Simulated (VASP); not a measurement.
# TiRh3 (Pm-3m) in VASP: a series of runs

One crystal, TiRh3, is run at these levels: PBEsol+D3(BJ), LDA; tasks: relaxation of cell and atoms.

Everything below comes from runs of VASP 6.6.1. Logs are shortened: lines on timing, memory, paths and dates and some standing lists are left out, and cuts for length are marked.

### Step 1. The structure

Symmetry: Pm-3m, No. 221, cubic system. The conventional cell has a = 3.822 Å, b = 3.822 Å, c = 3.822 Å, α = 90.00°, β = 90.00°, γ = 90.00°. Around Ti (site symmetry m-3m) lie 12 Rh at 2.70 Å. Rh (site symmetry 4/mmm) is surrounded by 4 Ti at 2.70 Å and 8 Rh at 2.70 Å.

### Step 2. Relaxation of cell and atoms, PBEsol+D3(BJ)

Contents of INCAR:

```
SYSTEM = TiRh3
PREC     = Accurate       ! precision mode
ENCUT    = 600            ! plane-wave cutoff, eV
EDIFF    = 1E-7           ! SCF threshold, eV
ISMEAR   = -1             ! smearing method
SIGMA    = 0.15           ! smearing width, eV
LREAL    = .False.        ! projectors in reciprocal space
LASPH    = .True.         ! aspherical terms in the spheres
NELM     = 80             ! most SCF steps
ALGO     = Normal         ! electronic algorithm
ISIF     = 3              ! what is computed and relaxed
LWAVE    = .False.        ! write WAVECAR
LCHARG   = .False.        ! write CHGCAR
GGA      = PS             ! functional
IVDW     = 12             ! dispersion correction
IBRION   = 2              ! ionic algorithm
NSW      = 80             ! ionic steps
EDIFFG   = -0.01          ! ionic threshold
```

Contents of KPOINTS:

```
regular mesh
0
Gamma
  7 7 7
  0 0 0
```

Contents of POSCAR:

```
TiRh3
1.0
    3.8220000000      0.0000000000      0.0000000000
    0.0000000000      3.8220000000      0.0000000000
    0.0000000000      0.0000000000      3.8220000000
Ti Rh
1 3
Direct
    0.0000000000      0.0000000000      0.0000000000
    0.0000000000      0.5000000000      0.5000000000
    0.5000000000      0.0000000000      0.5000000000
    0.5000000000      0.5000000000      0.0000000000
```

Potentials or basis: VASP PAW PBE potentials, release 64 (Ti_sv, Rh_pv).

Started as:

```console
cat potpaw_PBE.64/Ti_sv/POTCAR potpaw_PBE.64/Rh_pv/POTCAR > POTCAR
mpirun -np 1 vasp_std > vasp.out
```

OUTCAR:

```text
SYSTEM = TiRh3
   PREC = Accurate
   ENCUT = 600
   EDIFF = 1E-7
   ISMEAR = -1
   LREAL = .False.
   LASPH = .True.
   NELM = 80
   ISIF = 3
   GGA = PS
   IVDW = 12
   IBRION = 2
   NSW = 80
   EDIFFG = -0.01
 IVDW          = 12

 ion  position               nearest neighbor table
   1  0.000  0.000  0.000-   2 2.70   3 2.70   4 2.70   2 2.70   3 2.70   2 2.70   4 2.70   2 2.70
                             3 2.70   4 2.70   3 2.70   4 2.70
   2  0.000  0.500  0.500-   1 2.70   3 2.70   4 2.70   1 2.70   4 2.70   1 2.70   3 2.70   1 2.70
                             3 2.70   4 2.70   4 2.70   3 2.70
   3  0.500  0.000  0.500-   1 2.70   2 2.70   4 2.70   1 2.70   4 2.70   2 2.70   4 2.70   4 2.70
                             1 2.70   2 2.70   1 2.70   2 2.70
   4  0.500  0.500  0.000-   1 2.70   2 2.70   3 2.70   2 2.70   3 2.70   1 2.70   3 2.70   3 2.70
                             1 2.70   2 2.70   2 2.70   1 2.70

  LATTYP: Found a simple cubic cell.
 ALAT       =     3.8220000000

  Lattice vectors:

 A1 = (   3.8220000000,   0.0000000000,   0.0000000000)
 A2 = (   0.0000000000,   3.8220000000,   0.0000000000)
 A3 = (   0.0000000000,   0.0000000000,   3.8220000000)

Analysis of symmetry for initial positions (statically):
=====================================================================
 Subroutine PRICEL returns:
 Original cell was already a primitive cell.

 Routine SETGRP: Setting up the symmetry group for a
 simple cubic supercell.

 Subroutine GETGRP returns: Found 48 space group operations
 (whereof 48 operations were pure point group operations)
 out of a pool of 48 trial point group operations.

The static configuration has the point symmetry O_h .

Analysis of symmetry for dynamics (positions and initial velocities):
=====================================================================
 Subroutine PRICEL returns:
 Original cell was already a primitive cell.

 Routine SETGRP: Setting up the symmetry group for a
 simple cubic supercell.

 Subroutine GETGRP returns: Found 48 space group operations
 (whereof 48 operations were pure point group operations)
 out of a pool of 48 trial point group operations.

The dynamic configuration has the point symmetry O_h .

 Subroutine INISYM returns: Found 48 space group operations
 (whereof 48 operations are pure point group operations),
 and found     1 'primitive' translations

----------------------------------------------------------------------------------------

                                     Primitive cell

  volume of cell :      55.8306

  direct lattice vectors                    reciprocal lattice vectors
     3.822000000  0.000000000  0.000000000     0.261643119  0.000000000  0.000000000
     0.000000000  3.822000000  0.000000000     0.000000000  0.261643119  0.000000000
     0.000000000  0.000000000  3.822000000     0.000000000  0.000000000  0.261643119

  length of vectors
     3.822000000  3.822000000  3.822000000     0.261643119  0.261643119  0.261643119

  position of ions in fractional coordinates (direct lattice)
     0.000000000  0.000000000  0.000000000
     0.000000000  0.500000000  0.500000000
     0.500000000  0.000000000  0.500000000
     0.500000000  0.500000000  0.000000000

  ion indices of the primitive-cell ions
   primitive index   ion index
                 1           1
                 2           2
                 3           3
                 4           4

----------------------------------------------------------------------------------------

 KPOINTS: regular mesh

Automatic generation of k-mesh.
 Grid dimensions read from file:
 generate k-points for:    7    7    7

 Generating k-lattice:

  Cartesian coordinates                     Fractional coordinates (reciprocal lattice)
     0.037377588  0.000000000  0.000000000     0.142857143  0.000000000  0.000000000
     0.000000000  0.037377588  0.000000000     0.000000000  0.142857143  0.000000000
     0.000000000  0.000000000  0.037377588     0.000000000  0.000000000  0.142857143

  Length of vectors
     0.037377588  0.037377588  0.037377588

  Shift w.r.t. Gamma in fractional coordinates (k-lattice)
     0.000000000  0.000000000  0.000000000

 Subroutine IBZKPT returns following result:
 ===========================================

 Found     20 irreducible k-points:

 Following reciprocal coordinates:
            Coordinates               Weight
  0.000000  0.000000  0.000000      1.000000
  0.142857  0.000000  0.000000      6.000000
  0.285714  0.000000  0.000000      6.000000
  0.428571  0.000000  0.000000      6.000000
  0.142857  0.142857  0.000000     12.000000
  0.285714  0.142857  0.000000     24.000000
[... 12 lines left out ...]
  0.428571  0.428571  0.285714     24.000000
  0.428571  0.428571  0.428571      8.000000
   k-points           NKPTS =     20   k-points in BZ     NKDIM =     20   number of bands    NBANDS=     34
   number of dos      NEDOS =    301   number of ions     NIONS =      4
   total plane-waves  NPLWV =  32768
   dimension x,y,z NGX =    32 NGY =   32 NGZ =   32
   dimension x,y,z NGXF=    64 NGYF=   64 NGZF=   64
   ions per type =               1   3
   NGX,Y,Z   is equivalent  to a cutoff of  13.92, 13.92, 13.92 a.u.
   NGXF,Y,Z  is equivalent  to a cutoff of  27.84, 27.84, 27.84 a.u.
 SYSTEM =  TiRh3
   PREC   = accura    normal or accurate (medium, high low for compatibility)
   ISTART =      0    job   : 0-new  1-cont  2-samecut
   ICHARG =      2    charge: 1-file 2-atom 10-const
   ISPIN  =      1    spin polarized calculation?
   LNONCOLLINEAR =      F non collinear calculations
   LSORBIT =      F    spin-orbit coupling
   LASPH  =      T    aspherical Exc in radial PAW
   ENCUT  =  600.0 eV  44.10 Ry    6.64 a.u.   7.63  7.63  7.63*2*pi/ulx,y,z
   NELM   =     80;   NELMIN=  2; NELMDL= -5     # of ELM steps
   EDIFF  = 0.1E-06   stopping-criterion for ELM
   LREAL  =      F    real-space projection
   EDIFFG = -.1E-01   stopping-criterion for IOM
   NSW    =     80    number of steps for IOM
   IBRION =      2    ionic relax: 0-MD 1-quasi-New 2-CG
   NFREE  =      1    steps in history (QN), initial steepest desc. (CG)
   ISIF   =      3    stress and relaxation
   ISYM   =      2    0-nonsym 1-usesym 2-fastsym
   POTIM  = 0.5000    time-step for ionic-motion
   TEBEG  =    0.0;   TEEND  =   0.0 temperature during run
   PSTRESS=    0.0 pullay stress
   NELECT =      57.0000    total number of electrons
   NUPDOWN=      -1.0000    fix difference up-down
   EMIN   =  10.00;   EMAX   =-10.00  energy-range for DOS
   EFERMI =   0.00;   METHOD = LEGACY
   ISMEAR =    -1;   SIGMA  =   0.15  broadening in eV -4-tet -1-fermi 0-gaus
   EFERMI_NEDOS =   21; number of points for ismear=-14 and -15
   IALGO  =     38    algorithm
   IMIX   =      4    mixing-type and parameters
     AMIX     =   0.40;   BMIX     =  1.00
     AMIX_MAG =   1.60;   BMIX_MAG =  1.00
  volume/ion in A,a.u.               =      13.96        94.19
  Fermi-wavevector in a.u.,A,eV,Ry     =   1.648450  3.115119 36.972298  2.717387
  Thomas-Fermi vector in A             =   2.737737
   LORBIT       =      0    0 simple, 1 ext, 2 COOP (PROOUT), +10 PAW based schemes
   GGA     = PS    functional components
   LHFCALC =     F    Hartree Fock is set to
   AEXX    =    0.0000 exact exchange contribution
   IVDW    =    12    specifies the selected vdW correction
   LEPSILON=     F    determine dielectric tensor
   LRPA    =     F    only Hartree local field effects (RPA)
 conjugate gradient relaxation of ions
 non-spin polarized calculation
  energy-cutoff  :      600.00
  volume of cell :       55.83
 maximum number of plane-waves:      1876
 NGX is ok and might be reduce to    32
   NGX = 15   NGY = 15   NGZ = 15

--------------------------------------- Ionic step        1  -------------------------------------------

 number of electron      57.0000005 magnetization

 Free energy of the ion-electron system (eV)
  ---------------------------------------------------
  ext. energy  EPLUGINS =         0.00000000
  ---------------------------------------------------
  free energy    TOTEN  =       -35.42390549 eV

  energy without entropy =      -35.16184877  energy(sigma->0) =      -35.29287713

------------------------ aborting loop because EDIFF is reached ----------------------------------------

 Edisp (eV)   -2.52802

 E8    (eV) :    -1.7210

  FORCE on cell =-STRESS in cart. coord.  units (eV):
  Direction    XX          YY          ZZ          XY          YZ          ZX
  --------------------------------------------------------------------------------------
  -------------------------------------------------------------------------------------
  Total      -3.91917    -3.91917    -3.91917     0.00000    -0.00000    -0.00000
  in kB    -112.46889  -112.46889  -112.46889     0.00000    -0.00000    -0.00000
  external pressure =     -112.47 kB  Pullay stress =        0.00 kB
[... 107 lines left out ...]
  energy  without entropy=      -37.7946607495  energy(sigma->0) =      -37.91812490

--------------------------------------- Ionic step        4  -------------------------------------------

 number of electron      56.9999975 magnetization

 Free energy of the ion-electron system (eV)
  ---------------------------------------------------
  ext. energy  EPLUGINS =         0.00000000
  ---------------------------------------------------
  free energy    TOTEN  =       -35.39730827 eV

  energy without entropy =      -35.15083730  energy(sigma->0) =      -35.27407278

 E-fermi :  11.8621     XC(G=0): -14.0460

 val. band max:       11.8606926068   @ k =   0.1429   0.1429   0.1429
 cond. band min:      11.9047175076   @ k =   0.1429   0.1429   0.0000
 fundamental gap:      0.0440249007
 Fermi energy:        11.8621080412

 k-point     1 :       0.0000    0.0000    0.0000
  band No.  band energies     occupation
      1     -44.7981      2.00000
      2     -34.7973      2.00000
      3     -34.7973      2.00000
      4     -34.7973      2.00000
      5     -34.4567      2.00000
      6     -34.4567      2.00000
[... 764 lines left out ...]
  FREE ENERGIE OF THE ION-ELECTRON SYSTEM (eV)
  ---------------------------------------------------
  free  energy   TOTEN  =       -38.0417076704 eV

  energy  without entropy=      -37.7952367020  energy(sigma->0) =      -37.91847219

 reached required accuracy - stopping structural energy minimisation
```

It took 2 min on 1 thread of Intel Xeon Platinum 8259CL at 2.50GHz (Skylake/Cascade Lake), shared host; peak memory 0.22 GiB.

Results:

- Free energy: -38.0417 eV
- Relaxed volume: 13.35 Å³/atom
- Relaxed cell: a = 3.766 Å, b = 3.766 Å, c = 3.766 Å, α = 90.00°, β = 90.00°, γ = 90.00°
- Space group after relaxing (to 0.05 Å): Pm-3m (No. 221)
- Energy gained by relaxing: 22.4 meV/atom
- Ionic steps: 4
- Pressure after relaxing: -0.1 GPa
- Band gap on the k mesh: none (metal or under the smearing width)
- Dispersion energy per atom: -0.661 eV

Step by step:
```csv
step,energy change (eV),largest force (eV/Å),pressure (GPa),volume (Å³)
1,0.0000,0.0000,-11.25,55.83
2,0.4251,0.0000,35.58,48.28
3,-0.0897,0.0000,-0.44,53.47
4,-0.0898,0.0000,-0.07,53.40
```

Final structure:
```
CELL_PARAMETERS angstrom
3.76561 0.00000 0.00000
0.00000 3.76561 0.00000
0.00000 0.00000 3.76561
ATOMIC_POSITIONS crystal
Ti 0.00000 0.00000 0.00000
Rh 0.00000 0.50000 0.50000
Rh 0.50000 0.00000 0.50000
Rh 0.50000 0.50000 0.00000
```

Caveat: the PAW data sets were made with another functional, which shifts forces and pressure a little; pairwise dispersion overbinds metals, which lowers pressure and volume.

### Step 3. Relaxation of cell and atoms, LDA

Contents of INCAR:

```
SYSTEM = TiRh3
PREC     = Accurate       ! precision mode
ENCUT    = 600            ! plane-wave cutoff, eV
EDIFF    = 1E-6           ! SCF threshold, eV
ISMEAR   = -1             ! smearing method
SIGMA    = 0.15           ! smearing width, eV
LREAL    = .FALSE.        ! projectors in reciprocal space
LASPH    = .TRUE.         ! aspherical terms in the spheres
NELM     = 100            ! most SCF steps
ALGO     = Normal         ! electronic algorithm
ISIF     = 3              ! what is computed and relaxed
LWAVE    = .FALSE.        ! write WAVECAR
LCHARG   = .FALSE.        ! write CHGCAR
IBRION   = 2              ! ionic algorithm
NSW      = 80             ! ionic steps
EDIFFG   = -0.01          ! ionic threshold
```

Contents of KPOINTS:

```
regular mesh
0
G
  7 7 7
  0 0 0
```

POSCAR is that of step 2.

Potentials or basis: VASP PAW LDA potentials, release 64 (Ti_sv, Rh_pv).

Started as:

```console
cat potpaw_LDA.64/Ti_sv/POTCAR potpaw_LDA.64/Rh_pv/POTCAR > POTCAR
mpirun -np 1 vasp_std > vasp.out
```

Wall time 1.8 min (1 thread of Intel Xeon Platinum 8259CL at 2.50GHz (Skylake/Cascade Lake), shared host); peak memory 0.18 GiB.

The run converged. Its results:

```
Free energy                            : -37.3327 eV
Relaxed volume                         : 13.46 Å³/atom
Relaxed cell                           : a = 3.776 Å, b = 3.776 Å, c = 3.776 Å, α = 90.00°, β = 90.00°, γ = 90.00°
Space group after relaxing (to 0.05 Å) : Pm-3m (No. 221)
Energy gained by relaxing              : 14.6 meV/atom
Ionic steps                            : 4
Pressure after relaxing                : -0.1 GPa
Band gap on the k mesh                 : none (metal or under the smearing width)
```

The path:
```tsv
step	energy change (eV)	largest force (eV/Å)	pressure (GPa)	volume (Å³)
1	0.0000	0.0000	-9.12	55.83
2	0.2701	0.0000	27.12	49.65
3	-0.0584	0.0000	-0.29	53.90
4	-0.0584	0.0000	-0.07	53.85
```

Final structure:
```
Ti Rh
1.0
     3.77635    0.00000    0.00000
     0.00000    3.77635    0.00000
     0.00000    0.00000    3.77635
Ti Rh
1 3
Cartesian
  0.0000 0.0000 0.0000
  0.0000 1.8882 1.8882
  1.8882 0.0000 1.8882
  1.8882 1.8882 0.0000
```

Levels at points of the mesh, in eV from the Fermi level:
| k point | band 24 | band 25 | band 26 | band 27 | band 28 | band 29 | band 30 | band 31 | band 32 | band 33 |
| --- | --- | --- | --- | --- | --- | --- | --- | --- | --- | --- |
| (0.00, 0.00, 0.00) | -0.25 | -0.25 | 0.85 | 1.35 | 1.35 | 1.35 | 2.73 | 2.73 | 3.43 | 3.43 |

LDA usually gives volumes a few per cent too small. Zero-point motion and thermal expansion aren't in these numbers.
